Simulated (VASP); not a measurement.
# CdCu3 (Pm-3m) in VASP: single point with PBEsol+D4

Aim: the single point of CdCu3 with PBEsol+D4.

Everything below comes from runs of VASP 6.6.1. Logs are shortened: lines on timing, memory, paths and dates and some standing lists are left out, and cuts for length are marked.

## 1. The crystal as given

Symmetry: Pm-3m, No. 221, cubic system. Conventional cell: a = 3.826 Å, b = 3.826 Å, c = 3.826 Å, α = 90.00°, β = 90.00°, γ = 90.00°. Cd (site symmetry m-3m) is surrounded by 12 Cu at 2.71 Å. Around Cu (site symmetry 4/mmm) lie 4 Cd at 2.71 Å and 8 Cu at 2.71 Å.

The cell comes from a database or a generator and needn't be the stable form of this composition.

## 2. Single point, PBEsol+D4

File INCAR:

```
SYSTEM = CdCu3
PREC = Accurate
ENCUT = 520
EDIFF = 1E-6
ISMEAR = 0
SIGMA = 0.15
LREAL = .FALSE.
LASPH = .TRUE.
NELM = 60
ALGO = Normal
ISIF = 2
LWAVE = .FALSE.
LCHARG = .TRUE.
GGA = PS
IVDW = 13
LELF = .TRUE.
LVHAR = .TRUE.
NBANDS = 30
```

File KPOINTS:

```
Automatic mesh
0
G
  7 7 7
  0 0 0
```

File POSCAR:

```
CdCu3
1.0
    3.8257010000      0.0000000000      0.0000000000
    0.0000000000      3.8257010000      0.0000000000
    0.0000000000      0.0000000000      3.8257010000
Cd Cu
1 3
Direct
    0.0000000000      0.0000000000      0.0000000000
    0.0000000000      0.5000000000      0.5000000000
    0.5000000000      0.0000000000      0.5000000000
    0.5000000000      0.5000000000      0.0000000000
```

Potentials or basis: VASP PAW PBE potentials, release 64 (Cd, Cu).

On the command line:

```sh
$ cat potpaw_PBE.64/Cd/POTCAR potpaw_PBE.64/Cu/POTCAR > POTCAR
$ mpirun -np 1 vasp_std > vasp.out
```

OUTCAR:

```text
SYSTEM = CdCu3
   PREC = Accurate
   ENCUT = 520
   EDIFF = 1E-6
   ISMEAR = 0
   LREAL = .FALSE.
   LASPH = .TRUE.
   NELM = 60
   ISIF = 2
   GGA = PS
   IVDW = 13

 ion  position               nearest neighbor table
   1  0.000  0.000  0.000-   2 2.71   3 2.71   4 2.71   2 2.71   3 2.71   2 2.71   4 2.71   2 2.71
                             3 2.71   4 2.71   3 2.71   4 2.71
   2  0.000  0.500  0.500-   1 2.71   3 2.71   4 2.71   1 2.71   4 2.71   1 2.71   3 2.71   1 2.71
                             3 2.71   4 2.71   4 2.71   3 2.71
   3  0.500  0.000  0.500-   1 2.71   2 2.71   4 2.71   1 2.71   4 2.71   2 2.71   4 2.71   4 2.71
                             1 2.71   2 2.71   1 2.71   2 2.71
   4  0.500  0.500  0.000-   1 2.71   2 2.71   3 2.71   2 2.71   3 2.71   1 2.71   3 2.71   3 2.71
                             1 2.71   2 2.71   2 2.71   1 2.71

  LATTYP: Found a simple cubic cell.
 ALAT       =     3.8257010000

  Lattice vectors:

 A1 = (   3.8257010000,   0.0000000000,   0.0000000000)
 A2 = (   0.0000000000,   3.8257010000,   0.0000000000)
 A3 = (   0.0000000000,   0.0000000000,   3.8257010000)

Analysis of symmetry for initial positions (statically):
=====================================================================
 Subroutine PRICEL returns:
 Original cell was already a primitive cell.

 Routine SETGRP: Setting up the symmetry group for a
 simple cubic supercell.

 Subroutine GETGRP returns: Found 48 space group operations
 (whereof 48 operations were pure point group operations)
 out of a pool of 48 trial point group operations.

The static configuration has the point symmetry O_h .

Analysis of symmetry for dynamics (positions and initial velocities):
=====================================================================
 Subroutine PRICEL returns:
 Original cell was already a primitive cell.

 Routine SETGRP: Setting up the symmetry group for a
 simple cubic supercell.

 Subroutine GETGRP returns: Found 48 space group operations
 (whereof 48 operations were pure point group operations)
 out of a pool of 48 trial point group operations.

The dynamic configuration has the point symmetry O_h .

 Subroutine INISYM returns: Found 48 space group operations
 (whereof 48 operations are pure point group operations),
 and found     1 'primitive' translations

----------------------------------------------------------------------------------------

                                     Primitive cell

  volume of cell :      55.9929

  direct lattice vectors                    reciprocal lattice vectors
     3.825701000  0.000000000  0.000000000     0.261390004  0.000000000  0.000000000
     0.000000000  3.825701000  0.000000000     0.000000000  0.261390004  0.000000000
     0.000000000  0.000000000  3.825701000     0.000000000  0.000000000  0.261390004

  length of vectors
     3.825701000  3.825701000  3.825701000     0.261390004  0.261390004  0.261390004

  position of ions in fractional coordinates (direct lattice)
     0.000000000  0.000000000  0.000000000
     0.000000000  0.500000000  0.500000000
     0.500000000  0.000000000  0.500000000
     0.500000000  0.500000000  0.000000000

  ion indices of the primitive-cell ions
   primitive index   ion index
                 1           1
                 2           2
                 3           3
                 4           4

----------------------------------------------------------------------------------------

 KPOINTS: Automatic mesh

Automatic generation of k-mesh.
 Grid dimensions read from file:
 generate k-points for:    7    7    7

 Generating k-lattice:

  Cartesian coordinates                     Fractional coordinates (reciprocal lattice)
     0.037341429  0.000000000  0.000000000     0.142857143  0.000000000  0.000000000
     0.000000000  0.037341429  0.000000000     0.000000000  0.142857143  0.000000000
     0.000000000  0.000000000  0.037341429     0.000000000  0.000000000  0.142857143

  Length of vectors
     0.037341429  0.037341429  0.037341429

  Shift w.r.t. Gamma in fractional coordinates (k-lattice)
     0.000000000  0.000000000  0.000000000

 Subroutine IBZKPT returns following result:
 ===========================================

 Found     20 irreducible k-points:

 Following reciprocal coordinates:
            Coordinates               Weight
  0.000000  0.000000  0.000000      1.000000
  0.142857  0.000000  0.000000      6.000000
  0.285714  0.000000  0.000000      6.000000
  0.428571  0.000000  0.000000      6.000000
  0.142857  0.142857  0.000000     12.000000
  0.285714  0.142857  0.000000     24.000000
[... 12 lines left out ...]
  0.428571  0.428571  0.285714     24.000000
  0.428571  0.428571  0.428571      8.000000
   k-points           NKPTS =     20   k-points in BZ     NKDIM =     20   number of bands    NBANDS=     30
   number of dos      NEDOS =    301   number of ions     NIONS =      4
   total plane-waves  NPLWV =  21952
   dimension x,y,z NGX =    28 NGY =   28 NGZ =   28
   dimension x,y,z NGXF=    56 NGYF=   56 NGZF=   56
   ions per type =               1   3
   NGX,Y,Z   is equivalent  to a cutoff of  12.17, 12.17, 12.17 a.u.
   NGXF,Y,Z  is equivalent  to a cutoff of  24.33, 24.33, 24.33 a.u.
 SYSTEM =  CdCu3
   PREC   = accura    normal or accurate (medium, high low for compatibility)
   ISTART =      0    job   : 0-new  1-cont  2-samecut
   ICHARG =      2    charge: 1-file 2-atom 10-const
   ISPIN  =      1    spin polarized calculation?
   LNONCOLLINEAR =      F non collinear calculations
   LSORBIT =      F    spin-orbit coupling
   LASPH  =      T    aspherical Exc in radial PAW
   ENCUT  =  520.0 eV  38.22 Ry    6.18 a.u.   7.11  7.11  7.11*2*pi/ulx,y,z
   NELM   =     60;   NELMIN=  2; NELMDL= -5     # of ELM steps
   EDIFF  = 0.1E-05   stopping-criterion for ELM
   LREAL  =      F    real-space projection
   EDIFFG = 0.1E-04   stopping-criterion for IOM
   NSW    =      0    number of steps for IOM
   IBRION =     -1    ionic relax: 0-MD 1-quasi-New 2-CG
   NFREE  =      0    steps in history (QN), initial steepest desc. (CG)
   ISIF   =      2    stress and relaxation
   ISYM   =      2    0-nonsym 1-usesym 2-fastsym
   POTIM  = 0.5000    time-step for ionic-motion
   TEBEG  =    0.0;   TEEND  =   0.0 temperature during run
   PSTRESS=    0.0 pullay stress
   NELECT =      45.0000    total number of electrons
   NUPDOWN=      -1.0000    fix difference up-down
   EMIN   =  10.00;   EMAX   =-10.00  energy-range for DOS
   EFERMI =   0.00;   METHOD = LEGACY
   ISMEAR =     0;   SIGMA  =   0.15  broadening in eV -4-tet -1-fermi 0-gaus
   EFERMI_NEDOS =   21; number of points for ismear=-14 and -15
   IALGO  =     38    algorithm
   IMIX   =      4    mixing-type and parameters
     AMIX     =   0.40;   BMIX     =  1.00
     AMIX_MAG =   1.60;   BMIX_MAG =  1.00
  volume/ion in A,a.u.               =      14.00        94.46
  Fermi-wavevector in a.u.,A,eV,Ry     =   1.522070  2.876295 31.520580  2.316697
  Thomas-Fermi vector in A             =   2.630699
   LORBIT       =      0    0 simple, 1 ext, 2 COOP (PROOUT), +10 PAW based schemes
   GGA     = PS    functional components
   LHFCALC =     F    Hartree Fock is set to
   AEXX    =    0.0000 exact exchange contribution
   IVDW    =    13    specifies the selected vdW correction
   LEPSILON=     F    determine dielectric tensor
   LRPA    =     F    only Hartree local field effects (RPA)
 non-spin polarized calculation
 Gauss-broadening in eV      SIGMA  =   0.15
  energy-cutoff  :      520.00
  volume of cell :       55.99
 maximum number of plane-waves:      1516
   NGX = 15   NGY = 15   NGZ = 15

 number of electron      44.9999874 magnetization

 Free energy of the ion-electron system (eV)
  ---------------------------------------------------
  ext. energy  EPLUGINS =         0.00000000
  ---------------------------------------------------
  free energy    TOTEN  =       -13.79710873 eV

  energy without entropy =      -13.77994232  energy(sigma->0) =      -13.78852552

 E-fermi :   5.7620     XC(G=0): -12.4158

 val. band max:        5.7212939878   @ k =   0.1429   0.1429   0.0000
 cond. band min:       5.9648078673   @ k =   0.4286   0.2857   0.0000
 fundamental gap:      0.2435138795
 Fermi energy:         5.7620247043

 k-point     1 :       0.0000    0.0000    0.0000
  band No.  band energies     occupation
      1      -3.5851      2.00000
      2      -3.3891      2.00000
      3      -3.3891      2.00000
      4      -3.0776      2.00000
      5      -3.0776      2.00000
      6      -3.0776      2.00000
[... 22 lines left out ...]
     29      16.3587      0.00000
     30      16.3589      0.00000

 k-point     2 :       0.1429    0.0000    0.0000
  band No.  band energies     occupation
      1      -3.4013      2.00000
      2      -3.3657      2.00000
      3      -3.2858      2.00000
      4      -3.0760      2.00000
      5      -3.0760      2.00000
      6      -3.0696      2.00000
[... 22 lines left out ...]
     29      15.5454      0.00000
     30      15.5609      0.00000

 k-point     3 :       0.2857    0.0000    0.0000
  band No.  band energies     occupation
      1      -3.3125      2.00000
      2      -3.2624      2.00000
      3      -3.0724      2.00000
      4      -3.0724      2.00000
      5      -3.0514      2.00000
      6      -2.6046      2.00000
[... 22 lines left out ...]
     29      14.1565      0.00000
     30      14.5255      0.00000

 k-point     4 :       0.4286    0.0000    0.0000
  band No.  band energies     occupation
      1      -3.2693      2.00000
      2      -3.1738      2.00000
      3      -3.0694      2.00000
      4      -3.0694      2.00000
      5      -3.0367      2.00000
      6      -1.4540      2.00000
[... 22 lines left out ...]
     29      12.9853      0.00000
     30      13.1478      0.00000

 k-point     5 :       0.1429    0.1429    0.0000
  band No.  band energies     occupation
      1      -3.3395      2.00000
      2      -3.2843      2.00000
      3      -3.1981      2.00000
      4      -3.0724      2.00000
      5      -3.0653      2.00000
      6      -3.0057      2.00000
[... 22 lines left out ...]
     29      15.6735      0.00000
     30      16.0004      0.00000
[... 394 lines left out ...]
     29      17.4062      0.00000
     30      17.4062      0.00000

 k-point    18 :       0.4286    0.2857    0.2857
  band No.  band energies     occupation
      1      -3.2837      2.00000
      2      -3.2521      2.00000
      3      -3.1999      2.00000
      4      -2.9745      2.00000
      5      -2.8633      2.00000
      6      -0.0163      2.00000
[... 22 lines left out ...]
     29      18.2584      0.00000
     30      18.6026      0.00000

 k-point    19 :       0.4286    0.4286    0.2857
  band No.  band energies     occupation
      1      -3.3643      2.00000
      2      -3.2620      2.00000
      3      -3.2589      2.00000
      4      -2.9244      2.00000
      5      -2.7941      2.00000
      6       0.4863      2.00000
[... 22 lines left out ...]
     29      19.3292      0.00000
     30      20.3543      0.00000

 k-point    20 :       0.4286    0.4286    0.4286
  band No.  band energies     occupation
      1      -3.3644      2.00000
      2      -3.3566      2.00000
      3      -3.3566      2.00000
      4      -2.8066      2.00000
      5      -2.8066      2.00000
      6       0.5775      2.00000
[... 22 lines left out ...]
     29      22.4973      0.00000
     30      22.4981      0.00000

------------------------ aborting loop because EDIFF is reached ----------------------------------------

  DFT-D4 for vdW energy calculation

  Edisp (eV):   -1.17190

  FORCE on cell =-STRESS in cart. coord.  units (eV):
  Direction    XX          YY          ZZ          XY          YZ          ZX
  --------------------------------------------------------------------------------------
  -------------------------------------------------------------------------------------
  Total      -2.83641    -2.83641    -2.83641     0.00000     0.00000    -0.00000
  in kB     -81.16086   -81.16086   -81.16086     0.00000     0.00000    -0.00000
  external pressure =      -81.16 kB  Pullay stress =        0.00 kB

 VOLUME and BASIS-vectors are now :
 -----------------------------------------------------------------------------
  energy-cutoff  :      520.00
  volume of cell :       55.99
      direct lattice vectors                 reciprocal lattice vectors
     3.825701000  0.000000000  0.000000000     0.261390004  0.000000000  0.000000000
     0.000000000  3.825701000  0.000000000     0.000000000  0.261390004  0.000000000
     0.000000000  0.000000000  3.825701000     0.000000000  0.000000000  0.261390004

 POSITION                                       TOTAL-FORCE (eV/Angst)
 -----------------------------------------------------------------------------------
      0.00000      0.00000      0.00000         0.000000      0.000000      0.000000
      0.00000      1.91285      1.91285         0.000000      0.000000      0.000000
      1.91285      0.00000      1.91285         0.000000      0.000000      0.000000
      1.91285      1.91285      0.00000         0.000000      0.000000      0.000000
 -----------------------------------------------------------------------------------
    total drift:                                0.000000      0.000000      0.000000

  FREE ENERGIE OF THE ION-ELECTRON SYSTEM (eV)
  ---------------------------------------------------
  free  energy   TOTEN  =       -14.9690060058 eV

  energy  without entropy=      -14.9518395944  energy(sigma->0) =      -14.96042280
```

Run time: 19 s. Hardware: 1 thread of Intel Xeon Platinum 8488C (Sapphire Rapids), shared host; peak memory 0.17 GiB.

Results:

| Item | Value |
| --- | --- |
| Free energy | -14.9690 eV |
| Pressure | -8.1 GPa |
| Band gap on the k mesh | none (metal or under the smearing width) |
| Dispersion energy per atom | -0.293 eV |

Caveat: the PAW data sets were made with another functional, which shifts forces and pressure a little; pairwise dispersion overbinds metals, which lowers pressure and volume.
